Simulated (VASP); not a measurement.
# CuPt: accuracy against cost in the SCF solver and PAW data sets

A convergence test on CuPt: the SCF solver and PAW data sets. The series runs use PBEsol. The SCF solver tried: ALGO = Normal; ALGO = Fast; ALGO = VeryFast; ALGO = All; ALGO = Damped; AMIX = 0.1, BMIX = 0.01; AMIX = 0.8; IMIX = 1, AMIX = 0.2. The PAW data sets tried: minimal 64: Cu Pt; recommended 54: Cu Pt; materialsproject 64: Cu_pv Pt; semicore 64: Cu_pv Pt_pv; gw 64: Cu_sv_GW Pt_sv_GW. The start is a computed cell from the Materials Project.

Calculated with VASP 6.6.1; PBEsol; plane waves and PAW (Cu, Pt), in the first sound run; inputs show where later runs differ.

Report form: the programs' logs are mostly left out.

## (1) Starting point

The structure is trigonal, space group R-3m (No. 166). The conventional cell has a = 2.725 Å, b = 2.725 Å, c = 12.733 Å, α = 90.00°, β = 90.00°, γ = 120.00°. Nearest to Cu lie 6 Pt at 2.64 Å and 6 Cu at 2.72 Å. Nearest to Pt lie 6 Cu at 2.64 Å and 6 Pt at 2.72 Å. Farther neighbours are not listed.

Structure file:

```xyz
2
Lattice="1.3623 0.7865 4.2445 -1.3623 0.7865 4.2445 0.0000 -1.5730 4.2445" Properties=species:S:1:pos:R:3 pbc="T T T"
Cu    0.0000    0.0000    0.0000
Pt    0.0000    0.0000    6.3667
```

## (2) SCF solver: ALGO = Normal

All solvers should reach one answer; they differ in cycles and robustness. PBEsol restores the gradient expansion of exchange and is tuned for the cells of solids.

Contents of INCAR:

```
SYSTEM = CuPt
PREC = Accurate
ENCUT = 400
EDIFF = 1E-06
NELM = 100
ISMEAR = -1
SIGMA = 0.05
LREAL = .FALSE.
ALGO = Normal
GGA = PS
NBANDS = 16
LORBIT = 11
LWAVE = .FALSE.
LCHARG = .FALSE.
KPAR = 2
ISIF = 2
```

Contents of POSCAR:

```
CuPt
1.0
    1.3622969706      0.7865225227      4.2444549900
   -1.3622969706      0.7865225227      4.2444549900
    0.0000000000     -1.5730450453      4.2444549900
Cu Pt
1 1
Direct
    0.0000000000      0.0000000000      0.0000000000
    0.5000000000      0.5000000000      0.5000000000
```

Contents of KPOINTS:

```
Automatic mesh
0
Gamma
11 11 11
0 0 0
```

Potentials, in the order of the species: Cu and Pt (PBE family, release 64).

Started as:

```console
mpirun -np 2 vasp_std
```

It took 2.3 min on 2 MPI ranks of AMD EPYC 7R43, shared host; peak memory 0.34 GiB.

This run has no spin polarisation. Its electron count is odd, so without a moment it is a metal by construction. The PAW data sets were made with PBE, which is usual practice but a small mismatch for other functionals.

This step gave:

- SCF cycles: 13
- electrons: 21
- bands: 16
- irreducible k-points: 146
- symmetry operations: 12
- free energy (TOTEN): -11.59 eV
- energy at zero smearing: -11.58 eV
- Fermi energy: 8.990 eV
- pressure: -4.457 GPa
- metallic: yes

The series starts at -5.7912 eV an atom and -4.46 GPa, after 13 cycles in 2.3 min.

## (3) SCF solver: ALGO = Fast

INCAR, as its differences from that of step 2:

```diff
@@ -8,3 +8,3 @@
 LREAL = .FALSE.
-ALGO = Normal
+ALGO = Fast
 GGA = PS
```

POSCAR is that of step 2.

KPOINTS is that of step 2.

Started as:

```console
mpirun -np 2 vasp_std
```

Elapsed: 2.9 min, on 2 MPI ranks; peak memory 0.33 GiB; 5.8 min of CPU time.

Against the first of the series the energy stays within 0.01 meV an atom and the pressure within 0.01 GPa, after 16 cycles in 2.9 min.

## (4) SCF solver: ALGO = VeryFast

INCAR, as its differences from that of step 3:

```diff
@@ -8,3 +8,3 @@
 LREAL = .FALSE.
-ALGO = Fast
+ALGO = VeryFast
 GGA = PS
```

POSCAR is that of step 3.

KPOINTS is that of step 3.

Started as:

```console
mpirun -np 2 vasp_std
```

Elapsed: 3.3 min, on 2 MPI ranks; peak memory 0.31 GiB.

Against the first of the series the energy stays within 0.01 meV an atom; the pressure moves by +0.56 GPa, after 23 cycles in 3.3 min.

## (5) SCF solver: ALGO = All

INCAR, as its differences from that of step 4:

```diff
@@ -8,3 +8,3 @@
 LREAL = .FALSE.
-ALGO = VeryFast
+ALGO = All
 GGA = PS
```

POSCAR is that of step 4.

KPOINTS is that of step 4.

Started as:

```console
mpirun -np 2 vasp_std
```

Wall time 2.5 min (2 MPI ranks); peak memory 0.4 GiB.

Against the first of the series the energy stays within 0.01 meV an atom; the pressure moves by +0.32 GPa, after 20 cycles in 2.5 min.

## (6) SCF solver: ALGO = Damped

INCAR, as its differences from that of step 5:

```diff
@@ -8,3 +8,3 @@
 LREAL = .FALSE.
-ALGO = All
+ALGO = Damped
 GGA = PS
```

POSCAR is that of step 5.

KPOINTS is that of step 5.

Started as:

```console
mpirun -np 2 vasp_std
```

Elapsed: 2.3 min, on 2 MPI ranks; peak memory 0.41 GiB; 4.6 min of CPU time.

Against the first of the series the energy stays within 0.01 meV an atom; the pressure moves by +0.31 GPa, after 32 cycles in 2.3 min.

## (7) SCF solver: AMIX = 0.1, BMIX = 0.01

INCAR, as its differences from that of step 6:

```diff
@@ -8,3 +8,3 @@
 LREAL = .FALSE.
-ALGO = Damped
+ALGO = Normal
 GGA = PS
@@ -16 +16,3 @@
 ISIF = 2
+AMIX = 0.1
+BMIX = 0.01
```

POSCAR is that of step 6.

KPOINTS is that of step 6.

Started as:

```console
mpirun -np 2 vasp_std
```

The job ended after 2.4 min (2 MPI ranks; peak memory 0.34 GiB; 4.8 min of CPU time).

Against the first of the series the energy stays within 0.01 meV an atom; the pressure moves by +0.31 GPa, after 16 cycles in 2.4 min.

## (8) SCF solver: AMIX = 0.8

INCAR, as its differences from that of step 7:

```diff
@@ -16,3 +16,2 @@
 ISIF = 2
-AMIX = 0.1
-BMIX = 0.01
+AMIX = 0.8
```

POSCAR is that of step 7.

KPOINTS is that of step 7.

Started as:

```console
mpirun -np 2 vasp_std
```

The job ended after 2.2 min (2 MPI ranks; peak memory 0.34 GiB; 4.4 min of CPU time).

Against the first of the series the energy stays within 0.01 meV an atom; the pressure moves by +0.26 GPa, after 15 cycles in 2.2 min.

## (9) SCF solver: IMIX = 1, AMIX = 0.2

INCAR, as its differences from that of step 8:

```diff
@@ -16,2 +16,3 @@
 ISIF = 2
-AMIX = 0.8
+IMIX = 1
+AMIX = 0.2
```

POSCAR is that of step 8.

KPOINTS is that of step 8.

Started as:

```console
mpirun -np 2 vasp_std
```

The job ended after 3.9 min (2 MPI ranks; peak memory 0.33 GiB; 7.6 min of CPU time).

Against the first of the series the energy stays within 0.01 meV an atom; the pressure moves by +0.61 GPa, after 30 cycles in 3.9 min.

## (10) The SCF solver series as a table

This step: convergence of PBEsol results with the solver; plane waves and PAW (VASP 6.6.1).

No new run; the numbers come from the runs before.

Differences are taken from the run with ALGO = Normal. Results of the series, by row:

| setting | status | energy less the reference (meV/atom) | pressure (GPa) | SCF cycles | wall time (s) |
| --- | --- | --- | --- | --- | --- |
| ALGO = Normal | converged | 0 | -4.457 | 13 | 137.1 |
| ALGO = Fast | converged | 7.40e-4 | -4.454 | 16 | 176.1 |
| ALGO = VeryFast | converged | 0.00105 | -3.9 | 23 | 196.1 |
| ALGO = All | converged | 0.001255 | -4.138 | 20 | 152.1 |
| ALGO = Damped | converged | 0.00121 | -4.144 | 32 | 138.1 |
| AMIX = 0.1, BMIX = 0.01 | converged | 0.00206 | -4.151 | 16 | 146.1 |
| AMIX = 0.8 | converged | 9.60e-4 | -4.196 | 15 | 133.1 |
| IMIX = 1, AMIX = 0.2 | converged | 0.00161 | -3.848 | 30 | 231.1 |

## (11) PAW data sets: minimal 64: Cu Pt

This step: PBEsol; plane waves and PAW (Cu, Pt) (VASP 6.6.1).

Data sets differ in which electrons are valence and how hard the partial waves are.

INCAR, as its differences from that of step 9:

```diff
@@ -16,3 +16 @@
 ISIF = 2
-IMIX = 1
-AMIX = 0.2
```

POSCAR is that of step 9.

KPOINTS is that of step 9.

Started as:

```console
mpirun -np 2 vasp_std
```

It took 1.8 min on 2 MPI ranks; peak memory 0.34 GiB; 3.6 min of CPU time.

Numbers from this step:

```yaml
scf_cycles: 13
fermi_energy: 8.990 eV
pressure: -4.457 GPa
```

The series starts at -5.7912 eV an atom and -4.46 GPa, after 13 cycles in 1.8 min.

## (12) PAW data sets: recommended 54: Cu Pt

INCAR is that of step 11.

POSCAR is that of step 11.

KPOINTS is that of step 11.

The projector-augmented-wave data sets are Cu and Pt (PBE family, release 54).

Started as:

```console
mpirun -np 2 vasp_std
```

Elapsed: 99 s, on 2 MPI ranks; peak memory 0.33 GiB; 3.2 min of CPU time.

With 21 valence electrons the pressure is -4.46 GPa, +0.00 GPa from the first of the series, after 13 cycles in 99 s.

## (13) PAW data sets: materialsproject 64: Cu pv Pt

This step: PBEsol; plane waves and PAW (Cu_pv, Pt) (VASP 6.6.1).

INCAR, as its differences from that of step 12:

```diff
@@ -2,3 +2,3 @@
 PREC = Accurate
-ENCUT = 400
+ENCUT = 480
 EDIFF = 1E-06
@@ -10,3 +10,3 @@
 GGA = PS
-NBANDS = 16
+NBANDS = 19
 LORBIT = 11
```

POSCAR is that of step 12.

KPOINTS is that of step 12.

The projector-augmented-wave data sets are Cu_pv and Pt (PBE family, release 64).

Started as:

```console
mpirun -np 2 vasp_std
```

Elapsed: 2.4 min, on 2 MPI ranks; peak memory 0.37 GiB.

With 27 valence electrons the pressure is -4.58 GPa, -0.13 GPa from the first of the series, after 14 cycles in 2.4 min.

## (14) PAW data sets: semicore 64: Cu pv Pt pv

This step: PBEsol; plane waves and PAW (Cu_pv, Pt_pv) (VASP 6.6.1).

INCAR, as its differences from that of step 13:

```diff
@@ -10,3 +10,3 @@
 GGA = PS
-NBANDS = 19
+NBANDS = 22
 LORBIT = 11
```

POSCAR is that of step 13.

KPOINTS is that of step 13.

Potentials, in the order of the species: Cu_pv and Pt_pv (PBE family, release 64).

Started as:

```console
mpirun -np 2 vasp_std
```

Run time: 2.8 min. Hardware: 2 MPI ranks; peak memory 0.37 GiB.

With 33 valence electrons the pressure is -4.82 GPa, -0.37 GPa from the first of the series, after 14 cycles in 2.8 min.

## (15) PAW data sets: GW 64: Cu sv GW Pt sv GW

This step: PBEsol; plane waves and PAW (Cu_sv_GW, Pt_sv_GW) (VASP 6.6.1).

INCAR, as its differences from that of step 14:

```diff
@@ -2,3 +2,3 @@
 PREC = Accurate
-ENCUT = 480
+ENCUT = 610
 EDIFF = 1E-06
@@ -10,3 +10,3 @@
 GGA = PS
-NBANDS = 22
+NBANDS = 24
 LORBIT = 11
```

POSCAR is that of step 14.

KPOINTS is that of step 14.

The projector-augmented-wave data sets are Cu_sv_GW and Pt_sv_GW (PBE family, release 64).

Started as:

```console
mpirun -np 2 vasp_std
```

Run time: 5.7 min. Hardware: 2 MPI ranks; peak memory 0.58 GiB; 11 min of CPU time.

With 37 valence electrons the pressure is -6.06 GPa, -1.60 GPa from the first of the series, after 16 cycles in 5.7 min.

## (16) The PAW data sets series as a table

This step: convergence of PBEsol results with the datasets; plane waves and PAW (VASP 6.6.1).

No new run; the numbers come from the runs before.

Results of the series, by row:

| setting | status | pressure (GPa) | SCF cycles | wall time (s) |
| --- | --- | --- | --- | --- |
| minimal 64: Cu Pt, 400 eV | converged | -4.457 | 13 | 109.1 |
| recommended 54: Cu Pt, 400 eV | converged | -4.457 | 13 | 99.1 |
| materialsproject 64: Cu_pv Pt, 480 eV | converged | -4.583 | 14 | 145.1 |
| semicore 64: Cu_pv Pt_pv, 480 eV | converged | -4.823 | 14 | 165.1 |
| gw 64: Cu_sv_GW Pt_sv_GW, 610 eV | converged | -6.058 | 16 | 340.1 |

## (17) Summary of results

- fewest SCF cycles: ALGO = Normal (13)
- most SCF cycles among converged runs: ALGO = Damped (32)
- spread of the pressure over the SCF solver: 0.609 GPa
- spread of the energy over the SCF solver: 0.00206 meV/atom
- spread of the pressure over the PAW data sets: 1.60 GPa

**Reading.** All SCF solvers that converged agree within 0.05 meV an atom. No setting beats the 2.3 min of ALGO = Normal by a fifth or more; the slowest converged run is IMIX = 1, AMIX = 0.2, at 3.9 min. On a shared host such times are rough. Yet the pressure of IMIX = 1, AMIX = 0.2 is +0.61 GPa off: EDIFF tests the energy, which is second order in the error of the density, while the stress is first order. The choice of data set moves the pressure between -6.06 GPa (gw 64: Cu_sv_GW Pt_sv_GW) and -4.46 GPa (minimal 64: Cu Pt); the cutoffs differ too (400, 480 and 610 eV). Data sets differ in their zero of energy, so energies are not compared. Forces vanish by symmetry in this cell, so the series can't test them.

[Lines on the potential files, build, host, timing and source positions are cut from VASP's logs without a mark.]

[Logs are printed without paths, hosts, clocks, repeated set-up lines and the standing remarks that a program may print on its own settings, such as how far it seeks lower states.]

[Hosts, paths, dates, database ids (printed as entryN), source tags and the programs' standing remarks are cut or masked in the printed files.]

[A measured line is paired with the nearest computed mode of its activity, which favours agreement.]

[In band tables of VASP the shares of atoms and orbitals are scaled to a sum of 1 inside the atoms' spheres.]
